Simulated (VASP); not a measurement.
# LuVO4 (I4_1/amd) in VASP: notebook, part 2 of 2

VASP 6.6.1. The steps go on from the part before.

**3. Single point, PBEsol (13.01 Å³/atom)**

This run uses another cell than the first one, of 13.01 Å³/atom.

INCAR

```
SYSTEM = LuVO4
PREC = Accurate
ENCUT = 600
EDIFF = 1E-6
ISMEAR = 0
SIGMA = 0.02
LREAL = .False.
LASPH = .True.
NELM = 120
ALGO = Normal
ISIF = 2
LWAVE = .False.
LCHARG = .False.
GGA = PS
NBANDS = 74
GGA_COMPAT = .False.
```

KPOINTS

```
regular mesh
0
Gamma
  6 6 6
  0 0 0
```

POSCAR

```
LuVO4
1.0
   -3.5431502314      3.5431502314      3.1089327355
    3.5431502314     -3.5431502314      3.1089327355
    3.5431502314      3.5431502314     -3.1089327355
Lu V O
2 2 8
Direct
    0.7500000000      0.2500000000      0.5000000000
    0.0000000000      0.0000000000      0.0000000000
    0.5000000000      0.5000000000      0.0000000000
    0.2500000000      0.7500000000      0.5000000000
    0.5100765298      0.3240702504      0.1860062795
    0.0740702504      0.3880639709      0.3139937205
    0.1380639709      0.3240702504      0.8139937205
    0.0740702504      0.7600765298      0.6860062795
    0.2399234702      0.9259297496      0.3139937205
    0.6759297496      0.4899234702      0.8139937205
    0.6119360291      0.9259297496      0.6860062795
    0.6759297496      0.8619360291      0.1860062795
```

Potentials or basis: VASP PAW PBE potentials, release 64 (Lu, V_sv, O).

Started as:

```console
cat potpaw_PBE.64/Lu/POTCAR potpaw_PBE.64/V_sv/POTCAR potpaw_PBE.64/O/POTCAR > POTCAR
mpirun -np 1 vasp_std > vasp.out
```

OUTCAR:

```text
SYSTEM = LuVO4
   PREC = Accurate
   ENCUT = 600
   EDIFF = 1E-6
   ISMEAR = 0
   LREAL = .False.
   LASPH = .True.
   NELM = 120
   ISIF = 2
   GGA = PS

 ion  position               nearest neighbor table
   1  0.750  0.250  0.500-   7 2.27  12 2.27  10 2.27   5 2.27   8 2.41   9 2.41   6 2.41  11 2.41
                             4 3.11   4 3.11
   2  0.000  0.000  0.000-   6 2.27  11 2.27   9 2.27   8 2.27   5 2.41  10 2.41  12 2.41   7 2.41
                             3 3.11   3 3.11
[... 2083 lines left out ...]

 VOLUME and BASIS-vectors are now :
 -----------------------------------------------------------------------------
  energy-cutoff  :      600.00
  volume of cell :      156.12
      direct lattice vectors                 reciprocal lattice vectors
    -3.543150231  3.543150231  3.108932735     0.000000000  0.141117358  0.160826895
     3.543150231 -3.543150231  3.108932735     0.141117358  0.000000000  0.160826895
     3.543150231  3.543150231 -3.108932735     0.141117358  0.141117358  0.000000000

 POSITION                                       TOTAL-FORCE (eV/Angst)
 -----------------------------------------------------------------------------------
      0.00000      3.54315      1.55447         0.000000      0.000000      0.000000
      0.00000      0.00000      0.00000        -0.000000      0.000000      0.000000
      0.00000      0.00000      3.10893         0.000000      0.000000      0.000000
      3.54315      0.00000      1.55447        -0.000000      0.000000      0.000000
      0.00000      1.31810      2.01503        -0.000000      0.084474     -0.060593
      2.22505      0.00000      0.46056        -0.084474      0.000000     -0.060593
      3.54315      2.22505     -1.09391         0.000000     -0.084474     -0.060593
      4.86125      0.00000      0.46056         0.084474     -0.000000     -0.060593
      3.54315     -1.31810      2.64837         0.000000     -0.084474      0.060593
      2.22505      3.54315      1.09391        -0.084474      0.000000      0.060593
      3.54315      1.31810      2.64837        -0.000000      0.084474      0.060593
      1.31810      0.00000      4.20284         0.084474     -0.000000      0.060593
 -----------------------------------------------------------------------------------
    total drift:                                0.000000     -0.000000      0.000000

  FREE ENERGIE OF THE ION-ELECTRON SYSTEM (eV)
  ---------------------------------------------------
  free  energy   TOTEN  =      -107.0564134248 eV

  energy  without entropy=     -107.0564134248  energy(sigma->0) =     -107.05641342
```

OSZICAR:

```text
N       E                     dE             d eps       ncg     rms          rms(c)
DAV:   1     0.172818824062E+04    0.17282E+04   -0.61665E+04  7250   0.540E+03
DAV:   2     0.255333789785E+03   -0.14729E+04   -0.13905E+04  6080   0.106E+03
DAV:   3    -0.921061875234E+02   -0.34744E+03   -0.32968E+03  5188   0.295E+02
DAV:   4    -0.129894293653E+03   -0.37788E+02   -0.37491E+02  5306   0.906E+01
DAV:   5    -0.132207778089E+03   -0.23135E+01   -0.23084E+01  7648   0.204E+01    0.741E+01
DAV:   6    -0.116801780861E+03    0.15406E+02   -0.16122E+02  6606   0.882E+01    0.386E+01
DAV:   7    -0.111661266752E+03    0.51405E+01   -0.12687E+02  5822   0.854E+01    0.360E+01
DAV:   8    -0.108912726059E+03    0.27485E+01   -0.18392E+01  6160   0.410E+01    0.185E+01
DAV:   9    -0.107018709526E+03    0.18940E+01   -0.35157E+00  6402   0.266E+01    0.208E+00
DAV:  10    -0.107058872032E+03   -0.40163E-01   -0.72745E-01  6016   0.750E+00    0.231E+00
DAV:  11    -0.107059593253E+03   -0.72122E-03   -0.13990E-01  5622   0.246E+00    0.110E+00
DAV:  12    -0.107056206048E+03    0.33872E-02   -0.24582E-02  5960   0.132E+00    0.465E-01
DAV:  13    -0.107056397937E+03   -0.19189E-03   -0.23711E-03  7024   0.252E-01    0.231E-01
DAV:  14    -0.107056442913E+03   -0.44976E-04   -0.39766E-04  6824   0.235E-01    0.108E-01
DAV:  15    -0.107056418163E+03    0.24750E-04   -0.68274E-05  6536   0.134E-01    0.585E-02
DAV:  16    -0.107056412391E+03    0.57725E-05   -0.22474E-05  6272   0.756E-02    0.270E-02
DAV:  17    -0.107056413511E+03   -0.11198E-05   -0.17676E-05  5224   0.233E-02    0.249E-03
DAV:  18    -0.107056413425E+03    0.85998E-07   -0.79428E-07  2720   0.784E-03
   1 F= -.10705641E+03 E0= -.10705641E+03  d E =-.103185E-58
```

stdout:

```text
POSCAR found type information on POSCAR LuV O
 POSCAR found :  3 types and      12 ions
 scaLAPACK will be used
 -----------------------------------------------------------------------------
|                                                                             |
|                                                                             |
|     You enforced a specific xc type in the INCAR file but a different       |
|     I HOPE YOU KNOW WHAT YOU ARE DOING!                                     |
|                                                                             |
 -----------------------------------------------------------------------------

 LDA part: xc-table for (Slater+PW92), standard interpolation
 POSCAR, INCAR and KPOINTS ok, starting setup
 FFT: planning ... GRIDC
 FFT: planning ... GRID_SOFT
 FFT: planning ... GRID
 WAVECAR not read
 entering main loop
```

Wall time 11 min (1 thread of Intel Xeon Platinum 8259CL at 2.50GHz (Skylake/Cascade Lake), shared host); peak memory 0.56 GiB.

What came out:

```yaml
Free_energy: -107.0564 eV
Pressure: -3.2 GPa
Largest_force: 0.104 eV/Å
Band_gap_on_the_k_mesh: 2.88 eV
```

Forces in eV/Å, atoms in the order of the input:
```
Lu   0.000  0.000  0.000
Lu   0.000  0.000  0.000
V    0.000  0.000  0.000
V    0.000  0.000  0.000
O    0.000  0.084 -0.061
O   -0.084  0.000 -0.061
O    0.000 -0.084 -0.061
O    0.084  0.000 -0.061
O    0.000 -0.084  0.061
O   -0.084  0.000  0.061
O    0.000  0.084  0.061
O    0.084  0.000  0.061
```

Stress tensor (GPa, compression positive):
```
-3.24  0.00  0.00
 0.00 -3.24  0.00
 0.00  0.00 -3.08
```

Levels at points of the mesh, in eV from the valence-band top:
```csv
k point,band 60,band 61,band 62,band 63,band 64,band 65
"(0.00, 0.00, 0.00)",-0.28,-0.28,0.00,2.88,3.42,3.83
"(0.50, 0.00, 0.00)",-0.66,-0.18,-0.13,3.63,3.66,3.69
"(0.50, 0.50, 0.00)",-0.66,-0.26,-0.26,3.52,3.52,3.73
"(0.50, 0.50, 0.50)",-0.56,-0.48,-0.48,3.56,3.56,3.90
```

Caveat: the cell stands under tension; the PAW data sets were made with another functional, which shifts forces and pressure a little; spin-orbit coupling is left out, which moves the levels of the heavy elements.

**4. Single point, PBEsol (11.49 Å³/atom)**

This run uses another cell than the first one, of 11.49 Å³/atom.

INCAR

```
SYSTEM = LuVO4
PREC     = Accurate       ! precision mode
ENCUT    = 600            ! plane-wave cutoff, eV
EDIFF    = 1E-6           ! SCF threshold, eV
ISMEAR   = 0              ! smearing method
SIGMA    = 0.02           ! smearing width, eV
LREAL    = .False.        ! projectors in reciprocal space
LASPH    = .True.         ! aspherical terms in the spheres
NELM     = 120            ! most SCF steps
ALGO     = Normal         ! electronic algorithm
ISIF     = 2              ! what is computed and relaxed
LWAVE    = .False.        ! write WAVECAR
LCHARG   = .False.        ! write CHGCAR
GGA      = PS             ! functional
NBANDS   = 74             ! bands
GGA_COMPAT= .False.
```

KPOINTS is that of step 3.

POSCAR

```
LuVO4
1.0
   -3.3838480685      3.3838480685      3.0114309995
    3.3838480685     -3.3838480685      3.0114309995
    3.3838480685      3.3838480685     -3.0114309995
Lu V O
2 2 8
Direct
    0.7500000000      0.2500000000      0.5000000000
    0.0000000000      0.0000000000      0.0000000000
    0.5000000000      0.5000000000      0.0000000000
    0.2500000000      0.7500000000      0.5000000000
    0.5127282895      0.3219306957      0.1907975938
    0.0719306957      0.3811331018      0.3092024062
    0.1311331018      0.3219306957      0.8092024062
    0.0719306957      0.7627282895      0.6907975938
    0.2372717105      0.9280693043      0.3092024062
    0.6780693043      0.4872717105      0.8092024062
    0.6188668982      0.9280693043      0.6907975938
    0.6780693043      0.8688668982      0.1907975938
```

Started as:

```console
cat potpaw_PBE.64/Lu/POTCAR potpaw_PBE.64/V_sv/POTCAR potpaw_PBE.64/O/POTCAR > POTCAR
mpirun -np 1 vasp_std > vasp.out
```

It took 19 min on 1 thread of Oxide Virtual Turin-like, shared host; peak memory 0.5 GiB.

Results (log left out):

```
Free energy            : -106.3111 eV
Pressure               : 18.7 GPa
Largest force          : 0.098 eV/Å
Band gap on the k mesh : 2.97 eV (least direct gap 3.00 eV)
```

Forces in eV/Å, atoms in the order of the input:
```
Lu   0.000  0.000  0.000
Lu   0.000  0.000  0.000
V    0.000  0.000  0.000
V    0.000  0.000  0.000
O    0.000  0.075 -0.064
O   -0.075  0.000 -0.064
O    0.000 -0.075 -0.064
O    0.075  0.000 -0.064
O    0.000 -0.075  0.064
O   -0.075  0.000  0.064
O    0.000  0.075  0.064
O    0.075  0.000  0.064
```

Stress tensor (GPa, compression positive):
```
18.61  0.00  0.00
 0.00 18.61  0.00
 0.00  0.00 18.75
```

Levels at points of the mesh, in eV from the valence-band top:
```tsv
k point	band 59	band 60	band 61	band 62	band 63	band 64	band 65	band 66
(0.00, 0.00, 0.00)	-0.19	-0.03	-0.03	-0.03	2.97	3.75	4.05	4.11
(0.50, 0.00, 0.00)	-0.46	-0.44	-0.15	-0.06	3.86	3.96	3.97	4.00
(0.50, 0.50, 0.00)	-0.42	-0.42	-0.08	-0.08	3.78	3.78	4.00	4.00
(0.50, 0.50, 0.50)	-0.24	-0.24	-0.23	-0.23	3.85	3.85	4.21	4.21
```

Caveat: the cell stands under pressure; the PAW data sets were made with another functional, which shifts forces and pressure a little; spin-orbit coupling is left out, which moves the levels of the heavy elements. A k mesh can miss the band edges.

**5. Summary**

| cell | gap on the mesh (eV) | pressure (GPa) | largest force (eV/Å) |
| --- | --- | --- | --- |
| a = 6.034 Å, angles 105.7, 105.7, 117.3°, 12 atoms, atomic positions A | 2.86 | -9.9 | 0.11 |
| a = 5.897 Å, angles 106.1, 106.1, 116.4°, 12 atoms, atomic positions B | 2.88 | -3.2 | 0.10 |
| a = 5.654 Å, angles 106.5, 106.5, 115.6°, 12 atoms, atomic positions C | 2.97 | 18.7 | 0.10 |

Alike in all rows: task single point; level PBEsol; potentials or basis VASP PAW PBE potentials, release 64 (Lu, V_sv, O); no spin polarisation; k mesh 6 × 6 × 6; cutoff (eV) 600; smearing gaussian 0.02 eV.

Caveats: the PAW data sets were made with another functional, which shifts forces and pressure a little; spin-orbit coupling is left out, which moves the levels of the heavy elements; the cell stands under tension (at least some runs); the cell stands under pressure (at least some runs).

Total energies depend on the potentials used, so only differences within one code and one set of settings carry meaning.
